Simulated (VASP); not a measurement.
# MnZn3 (Pm-3m) in VASP: further runs, part 2 of 2

VASP 6.6.1.

## (4) Single point, r2SCAN, collinear spin, ferromagnetic start

This run uses another cell than the first one, of 14.09 Å³/atom.

File POSCAR:

```
MnZn3
1.0
    3.8340931791      0.0000000000      0.0000000000
    0.0000000000      3.8340931791      0.0000000000
    0.0000000000      0.0000000000      3.8340931791
Mn Zn
1 3
Direct
    0.0000000000      0.0000000000      0.0000000000
    0.0000000000      0.5000000000      0.5000000000
    0.5000000000      0.0000000000      0.5000000000
    0.5000000000      0.5000000000      0.0000000000
```

File INCAR.step1:

```
PREC     = Accurate       # precision mode
ENCUT    = 520            # plane-wave cutoff, eV
ISMEAR   = -1             # smearing method
SIGMA    = 0.1            # smearing width, eV
LREAL    = F              # projectors in reciprocal space
LASPH    = T              # aspherical terms in the spheres
NELM     = 150            # most SCF steps
ISPIN    = 2              # spin polarisation
MAGMOM   = 2.8 0 0 0      # initial moments
LMAXMIX  = 4              # l up to which the mixer works
NBANDS   = 36             # bands
GGA      = PE             # functional
ALGO     = Normal         # electronic algorithm
EDIFF    = 1E-4           # SCF threshold, eV
LWAVE    = T              # write WAVECAR
LCHARG   = F              # write CHGCAR
```

File INCAR.step2:

```
PREC     = Accurate       # precision mode
ENCUT    = 520            # plane-wave cutoff, eV
EDIFF    = 1E-7           # SCF threshold, eV
ISMEAR   = -1             # smearing method
SIGMA    = 0.1            # smearing width, eV
LREAL    = F              # projectors in reciprocal space
LASPH    = T              # aspherical terms in the spheres
NELM     = 150            # most SCF steps
ALGO     = Normal         # electronic algorithm
ISIF     = 2              # what is computed and relaxed
LWAVE    = F              # write WAVECAR
LCHARG   = F              # write CHGCAR
ISPIN    = 2              # spin polarisation
MAGMOM   = 2.8 0 0 0      # initial moments
LORBIT   = 11             # projections on sites
LMAXMIX  = 4              # l up to which the mixer works
METAGGA  = R2SCAN         # meta-GGA
LMIXTAU  = T            
NBANDS   = 36             # bands
ISTART   = 1
```

File KPOINTS:

```
regular mesh
0
Gamma
  6 6 6
```

Started as:

```console
> cat potpaw_PBE.64/Mn_pv/POTCAR potpaw_PBE.64/Zn/POTCAR > POTCAR
> cp INCAR.step1 INCAR
> mpirun -np 1 vasp_std > vasp.out
> cp INCAR.step2 INCAR
> mpirun -np 1 vasp_std > vasp.out
```

Run time: 2.6 min. Hardware: 1 thread of Intel Xeon 6975P-C (Granite Rapids), shared host; peak memory 0.23 GiB.

It converged, with:

* Free energy: -41.9191 eV
* Pressure: -1.3 GPa
* Net moment: 3.26 μB per cell
* Site moments: Mn +3.60; Zn -0.09 μB
* Valence electrons inside the program's atomic spheres: Mn 11.53; Zn 10.86

Levels at points of the mesh, in eV from the Fermi level:
Spin up:
| k point | band 22 | band 23 | band 24 | band 25 | band 26 | band 27 | band 28 | band 29 | band 30 | band 31 |
| --- | --- | --- | --- | --- | --- | --- | --- | --- | --- | --- |
| (0.00, 0.00, 0.00) | -2.51 | -2.51 | -2.51 | -0.37 | -0.37 | -0.37 | 3.73 | 3.73 | 4.40 | 9.58 |
| (0.50, 0.00, 0.00) | -3.25 | -3.25 | -2.64 | -2.53 | 3.63 | 3.63 | 3.68 | 3.68 | 4.32 | 5.15 |
| (0.50, 0.50, 0.00) | -4.25 | -3.07 | -3.07 | -2.72 | -1.80 | -1.42 | 5.87 | 6.96 | 6.96 | 7.22 |
| (0.50, 0.50, 0.50) | -3.07 | -2.59 | -2.59 | -2.37 | -2.37 | -2.37 | 0.79 | 0.79 | 0.79 | 1.80 |
Spin down:
| k point | band 21 | band 22 | band 23 | band 24 | band 25 | band 26 |
| --- | --- | --- | --- | --- | --- | --- |
| (0.00, 0.00, 0.00) | -0.53 | -0.53 | -0.46 | -0.46 | 1.63 | 1.63 |
| (0.50, 0.00, 0.00) | -0.32 | -0.32 | -0.07 | 1.63 | 1.92 | 3.77 |
| (0.50, 0.50, 0.00) | -4.45 | -3.95 | 0.44 | 0.44 | 2.04 | 2.17 |
| (0.50, 0.50, 0.50) | -2.60 | -2.60 | -2.47 | -2.47 | -2.47 | 2.20 |

Caveat: the PAW data sets were made with another functional, which shifts forces and pressure a little.

## (5) Single point, r2SCAN, collinear spin, ferromagnetic start

This run uses another cell than the first one, of 14.38 Å³/atom.

File POSCAR:

```
MnZn3
1.0
    3.8600000000      0.0000000000      0.0000000000
    0.0000000000      3.8600000000      0.0000000000
    0.0000000000      0.0000000000      3.8600000000
Mn Zn
1 3
Direct
    0.0000000000      0.0000000000      0.0000000000
    0.0000000000      0.5000000000      0.5000000000
    0.5000000000      0.0000000000      0.5000000000
    0.5000000000      0.5000000000      0.0000000000
```

File INCAR.step1:

```
PREC = Accurate ; ENCUT = 520
ISMEAR = -1 ; SIGMA = 0.1
LREAL = F ; LASPH = T
NELM = 150 ; ISPIN = 2
MAGMOM = 2.8 0 0 0 ; LMAXMIX = 4
NBANDS = 36 ; GGA = PE
ALGO = Normal ; EDIFF = 1E-4
LWAVE = T ; LCHARG = F
```

File INCAR.step2:

```
PREC = Accurate ; ENCUT = 520
EDIFF = 1E-7 ; ISMEAR = -1
SIGMA = 0.1 ; LREAL = F
LASPH = T ; NELM = 150
ALGO = Normal ; ISIF = 2
LWAVE = F ; LCHARG = T
ISPIN = 2 ; MAGMOM = 2.8 0 0 0
LORBIT = 11 ; LMAXMIX = 4
METAGGA = R2SCAN ; LMIXTAU = T
LELF = T ; LVHAR = T
NBANDS = 36 ; ISTART = 1
```

KPOINTS is that of step 4.

Started as:

```console
> cat potpaw_PBE.64/Mn_pv/POTCAR potpaw_PBE.64/Zn/POTCAR > POTCAR
> cp INCAR.step1 INCAR
> mpirun -np 1 vasp_std > vasp.out
> cp INCAR.step2 INCAR
> mpirun -np 1 vasp_std > vasp.out
```

Run time: 2.7 min. Hardware: 1 thread of Intel Xeon 6975P-C (Granite Rapids), shared host; peak memory 0.23 GiB.

It converged, with:

* Free energy: -41.9030 eV
* Pressure: -2.9 GPa
* Net moment: 3.33 μB per cell
* Site moments: Mn +3.66; Zn -0.09 μB
* Valence electrons inside the program's atomic spheres: Mn 11.50; Zn 10.84

Levels at points of the mesh, in eV from the Fermi level:
Spin up:
| k point | band 23 | band 24 | band 25 | band 26 | band 27 | band 28 | band 29 | band 30 |
| --- | --- | --- | --- | --- | --- | --- | --- | --- |
| (0.00, 0.00, 0.00) | -2.58 | -2.58 | -0.37 | -0.37 | -0.37 | 3.58 | 3.58 | 4.28 |
| (0.50, 0.00, 0.00) | -3.29 | -2.71 | -2.60 | 3.55 | 3.55 | 3.59 | 3.59 | 4.16 |
| (0.50, 0.50, 0.00) | -3.12 | -3.12 | -2.78 | -1.87 | -1.50 | 5.78 | 6.82 | 6.82 |
| (0.50, 0.50, 0.50) | -2.66 | -2.66 | -2.34 | -2.34 | -2.34 | 0.66 | 0.66 | 0.66 |
Spin down:
```tsv
k point	band 19	band 20	band 21	band 22	band 23	band 24	band 25	band 26	band 27	band 28
(0.00, 0.00, 0.00)	-6.96	-0.51	-0.51	-0.51	-0.47	-0.47	1.64	1.64	1.64	5.23
(0.50, 0.00, 0.00)	-7.05	-6.96	-0.28	-0.28	-0.05	1.63	1.91	3.70	3.70	3.98
(0.50, 0.50, 0.00)	-5.85	-4.44	-4.44	-3.90	0.47	0.47	2.03	2.15	2.27	5.56
(0.50, 0.50, 0.50)	-3.04	-2.56	-2.56	-2.56	-2.48	-2.48	-2.48	2.18	2.18	3.01
```

Caveat: the PAW data sets were made with another functional, which shifts forces and pressure a little.

## (6) The runs side by side

| cell | gap on the mesh (eV) | pressure (GPa) | moment (μB) |
| --- | --- | --- | --- |
| a = 3.781 Å, 4 atoms | none | 3.0 | 3.14 |
| a = 3.808 Å, 4 atoms | none | 0.9 | 3.20 |
| a = 3.834 Å, 4 atoms | none | -1.3 | 3.26 |
| a = 3.860 Å, 4 atoms | none | -2.9 | 3.33 |

Alike in all rows: task single point; level r2SCAN; potentials or basis VASP PAW PBE potentials, release 64 (Mn_pv, Zn); spin collinear, ferromagnetic start; k mesh 6 × 6 × 6; cutoff (eV) 520; smearing fermi-dirac 0.1 eV.

Caveats: the PAW data sets were made with another functional, which shifts forces and pressure a little.

Absolute energies hang on the potentials; compare differences alone.
